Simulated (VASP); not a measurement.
# MnSe: input slips in a relaxation and what they do, part 2 of 2

Aim: see how common mistakes in a VASP relaxation show up, on MnSe. The starting structure is a measured crystal structure from the Crystallography Open Database. The first relaxation on each setting starts from this cell expanded by 3 % in volume.

VASP 6.6.1.

Results so far: reference 18.52 Å³ an atom.

The database entry behind the starting cell differs from later determinations by our own check (about 0.4 % short), so it need not match the best structure at ambient conditions.

### Step 3. Relaxation with a smearing far too wide (continued)

Level of this step: PBEsol, spin-polarised from an antiferromagnetic start; plane waves and PAW (Se, Mn_pv) (VASP).

OUTCAR, selected parts (step 3):

```text
  Total        0.0216487      0.0216487      0.0216487      0.0007141     -0.0007141     -0.0007141
  in kB        0.5280454      0.5280454      0.5280454      0.0174183     -0.0174183     -0.0174183
  external PRESSURE =       0.5280454 kB  Pullay stress =       0.0000000 kB

 POSITION                                       TOTAL-FORCE (eV/Angst)
 -----------------------------------------------------------------------------------
      2.54177      2.54177      2.54187         0.000000      0.000000      0.000000
      5.08350      5.08350      2.54196         0.000000      0.000000      0.000000
      0.00000      0.00000      0.00000        -0.000000     -0.000000     -0.000000
      2.54173      2.54173      0.00010        -0.000000     -0.000000     -0.000000
 -----------------------------------------------------------------------------------
    total drift:                                0.000000      0.000000      0.000000

  FREE ENERGIE OF THE ION-ELECTRON SYSTEM (eV)
  ---------------------------------------------------
  free  energy   TOTEN  =       -32.0284156285 eV

  energy  without entropy=      -22.2725318800  energy(sigma->0) =      -27.15047375

 magnetization (x)
# of ion       s       p       d       tot
------------------------------------------
    1        0.000   0.000   0.000   0.000
    2        0.000   0.000   0.000   0.000
    3        0.000   0.000   0.000   0.000
    4       -0.000  -0.000  -0.000  -0.000
--------------------------------------------------
tot          0.000   0.000   0.000   0.000

[... 2 parts as in an earlier step ...]

[... 2 further parts left out ...]
[key lines of the parts left out:]
E-fermi :   7.2542
```

With a smearing far too wide the cell ends at 16.421 Å³ an atom, -11.33 % from the reference, with the moments of the reference lost, in a cell of other symmetry than the reference's.

### Step 4. Relaxation with one electron too many

A slip made on purpose: one electron too many. Against step 2 the input has NELECT = 39 (also changed: NELM).

INCAR reads:

```
SYSTEM = MnSe
PREC = Accurate
ENCUT = 450
EDIFF = 1E-06
NELM = 60
ISMEAR = 0
SIGMA = 0.03
LREAL = .FALSE.
ALGO = Normal
GGA = PS
NBANDS = 27
ISPIN = 2
MAGMOM = 0 0 4 -4
LMAXMIX = 4
LORBIT = 11
LWAVE = .FALSE.
LCHARG = .FALSE.
KPAR = 4
IBRION = 2
NSW = 50
ISIF = 3
EDIFFG = -0.006
NELECT = 39
```

POSCAR reads:

```
MnSe
1.0
    0.0000000000      2.7469324446      2.7469324446
    2.7469324446      0.0000000000      2.7469324446
    5.4938648892      5.4938648892      0.0000000000
Se Mn
2 2
Direct
    0.5000000000      0.5000000000      0.2500000000
    0.5000000000      0.5000000000      0.7500000000
    0.0000000000      0.0000000000      0.0000000000
    0.0000000000      0.0000000000      0.5000000000
```

KPOINTS reads:

```
Automatic mesh
0
Gamma
8 8 8
0 0 0
```

The projector-augmented-wave data sets are Se and Mn_pv (PBE family, release 64).

The run is started by

```
> mpirun -np 4 vasp_std
```

The program printed:

```text
[... set-up lines as in an earlier step ...]
 entering main loop
       N       E                     dE             d eps       ncg     rms          rms(c)
DAV:   1     0.345458645010E+03    0.34546E+03   -0.19679E+04  7892   0.133E+03
DAV:   2     0.259133047874E+01   -0.34287E+03   -0.33244E+03  7156   0.383E+02
DAV:   3    -0.223392944491E+02   -0.24931E+02   -0.24383E+02  8409   0.105E+02
DAV:   4    -0.230314099489E+02   -0.69212E+00   -0.68783E+00  7892   0.166E+01
DAV:   5    -0.230406271459E+02   -0.92172E-02   -0.92128E-02  8063   0.229E+00BRMIX: very serious problems
 the old and the new charge density differ
 old charge density:    38.00000 new   39.00000
BRMIX: very serious problems
 the old and the new charge density differ
 old charge density:    38.00000 new   39.00000
BRMIX: very serious problems
 the old and the new charge density differ
 old charge density:    38.00000 new   39.00000
BRMIX: very serious problems
 the old and the new charge density differ
 old charge density:    38.00000 new   39.00000
    0.113E+01
[...]
DAV:   7    -0.222084356754E+02    0.11949E+00   -0.18381E+00  7754   0.150E+01    0.529E+00
DAV:   8    -0.222097471650E+02   -0.13115E-02   -0.11646E-01  8080   0.223E+00    0.273E+00
DAV:   9    -0.222012738408E+02    0.84733E-02   -0.19569E-02  8228   0.129E+00    0.265E-01
DAV:  10    -0.222019473118E+02   -0.67347E-03   -0.30101E-03  7550   0.343E-01    0.122E-01
DAV:  11    -0.222020498924E+02   -0.10258E-03   -0.11954E-04  7699   0.772E-02    0.611E-02
DAV:  12    -0.222020618823E+02   -0.11990E-04   -0.13606E-04  7672   0.547E-02    0.264E-02
DAV:  13    -0.222020626137E+02   -0.73134E-06   -0.14708E-05  7476   0.322E-02    0.138E-02
DAV:  14    -0.222020619959E+02    0.61779E-06   -0.70137E-06  7576   0.126E-02
   1 F= -.22202062E+02 E0= -.22200813E+02  d E =-.222021E+02  mag=     0.0000
[...]
2 F= -.22667005E+02 E0= -.22665451E+02  d E =-.464943E+00  mag=    -0.0000
[...]
3 F= -.22671711E+02 E0= -.22669915E+02  d E =-.469649E+00  mag=     0.0000
[...]
hard stop encountered!  aborting job ...
[...]
|     The electronic self-consistency was not achieved in the given           |
[...]
soft stop encountered!  aborting job ...
   4 F= -.22684324E+02 E0= -.22682442E+02  d E =-.376442E-02  mag=     0.0000
 deleting file STOPCAR
```

Wall time 4.6 min (4 MPI ranks of AMD EPYC 7R43, shared host); peak memory 1.4 GiB.

The run was stopped at its time limit, after 4 ionic steps.

### Step 5. Comparison

```csv
run,ended,volume (Å³/atom),change (%),pressure left (GPa),core minutes
reference,converged,18.52,-,0.02,34.9
a smearing far too wide,converged,16.421,-11.33,0.05,22.1
one electron too many,cut off by time,-,-,-,18.2
```

Core minutes are wall time times ranks, summed over the relaxations behind a row (those for a bulk modulus apart), on shared hosts.

### Step 6. Results

```yaml
volume_of_the_reference: 18.52 Å³/atom
volume_against_the_reference_a_smearing_far_too_wide: -11.33 %
run_with_one_electron_too_many: cut off by time
```

In words: The run with one electron too many was cut off by time, so it gives no result to compare. The log of the run with one electron too many holds a warning on the charge density. Finished, but with signs in the output that stand out against the reference: a smearing far too wide, with the volume changed by -11.3 %, with the moments of the reference lost, in a cell of other symmetry than the reference's (signs: a largest site moment of 0.00 μB against 4.08 μB, -12.4 GPa at the first ionic step (of the first relaxations, not shown; reference: -6.8 GPa) and a large entropy term in the energy). The reference was restarted once and the runs with a slip weren't, so their cells may not have settled fully. Further runs on this material are not shown.

[Lines on the potential files, build, host, timing and source positions are cut from VASP's logs without a mark.]

[Logs are printed without paths, hosts, clocks, repeated set-up lines and the standing remarks that a program may print on its own settings, such as how far it seeks lower states.]

[Hosts, paths, dates, database ids (printed as entryN), source tags and the programs' standing remarks are cut or masked in the printed files.]
